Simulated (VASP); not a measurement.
# SiNi: pressure against volume, fitted and tested on a withheld row

System: SiNi, 4 Si and 4 Ni in the cell, space group Pnma. From the study “SiNi with PBEsol + U: from relaxation to properties”.

Method: PBEsol, DFT+U (Ni d 4 eV), spin-polarised from a ferromagnetic start; plane waves and PAW (Si, Ni) (VASP 6.6.1). Settings shared by all rows: PAW datasets (Si, Ni), PAW release PBE 64, 5×7×4 k-mesh, ENCUT 400 eV, ISMEAR 0, SIGMA 0.05 eV, starting moments 0 0 0 0 1 1 1 1 μB. The k-sampling is coarse for a metal, so the Fermi level, moments, pressures and the shape of the cell carry errors. Only the typed magnetic starts were tried, so the magnetic ground state may differ and with it the other results. Modes at Γ alone can't show that the crystal is stable at other wave vectors. No search among competing phases was made, and a listed structure need not be the one stable at ambient conditions. All values are for a static lattice at zero temperature.

Each row is one run; the cell is scaled evenly and the fractional positions agree within 0.0002.

Computed values, one withheld:

```csv
volume (Å³/atom),pressure (GPa)
10.685,14.14
10.913,8.87
11.14,4.17
11.367,-0.05
11.595,-3.83
11.822,?
12.049,-10.23
```

Fit the rows given and predict the pressure at volume = 11.822 Å³/atom.

**Law.** The bulk modulus is B = −dP/d ln V, and it changes with volume, so the pressure is fitted as a parabola in u = ln(V/11.367). In symbols, P = c0 + c1 u + c2 u², with pressure in GPa.

**Fit.** Least squares on 6 rows gives c0 = -0.050995, c1 = -200.939 and c2 = 454.084.

```csv
volume (Å³/atom),u,computed,fit,computed − fit
10.685,-0.061874,14.14,14.120,0.020
10.913,-0.04076,8.87,8.894,-0.024
11.14,-0.020172,4.17,4.187,-0.017
11.367,0,-0.05,-0.051,0.001
11.595,0.01986,-3.83,-3.862,0.032
12.049,0.058267,-10.23,-10.218,-0.012
```

At V = 11.367, where u = 0, the slope gives B = −dP/d ln V = 201 GPa. The fit crosses zero pressure at u = -2.5e-4, V = 11.36 Å³/atom.

Shape and fractional positions are held, so this modulus can lie above that of a cell free to relax.

The printed pressures lie about 0.73 GPa under −dE/dV of the same runs, a sign of an unconverged basis, so the zero of this fit need not be the minimum of the energy.

**Prediction.** At volume = 11.822 Å³/atom, u = 0.039248, so the law predicts -7.238 GPa. The computed value is -7.21 GPa, 0.028 above the prediction (0.4 % of it). The row lies between fitted rows, so this is an interpolation. The miss is 1.4 times the rms residual of the fit, 0.020.

Measured cost of this study's runs, whether or not they are used above (VASP, SCF, PBEsol+U, spin-polarised, SiNi, 8 atoms, k-mesh 5×7×4, cutoff 400 eV): 7 runs, 34 to 39 s each, on 4 MPI ranks of AMD EPYC 9R45 (Zen 5), shared host.

[Lines on the potential files, build, host, timing and source positions are cut from VASP's logs without a mark.]

[Logs are printed without paths, hosts, clocks, repeated set-up lines and the standing remarks that a program may print on its own settings, such as how far it seeks lower states.]

[Hosts, paths, dates, database ids (printed as entryN), source tags and the programs' standing remarks are cut or masked in the printed files.]

[A measured line is paired with the nearest computed mode of its activity, which favours agreement.]

[In band tables of VASP the shares of atoms and orbitals are scaled to a sum of 1 inside the atoms' spheres.]
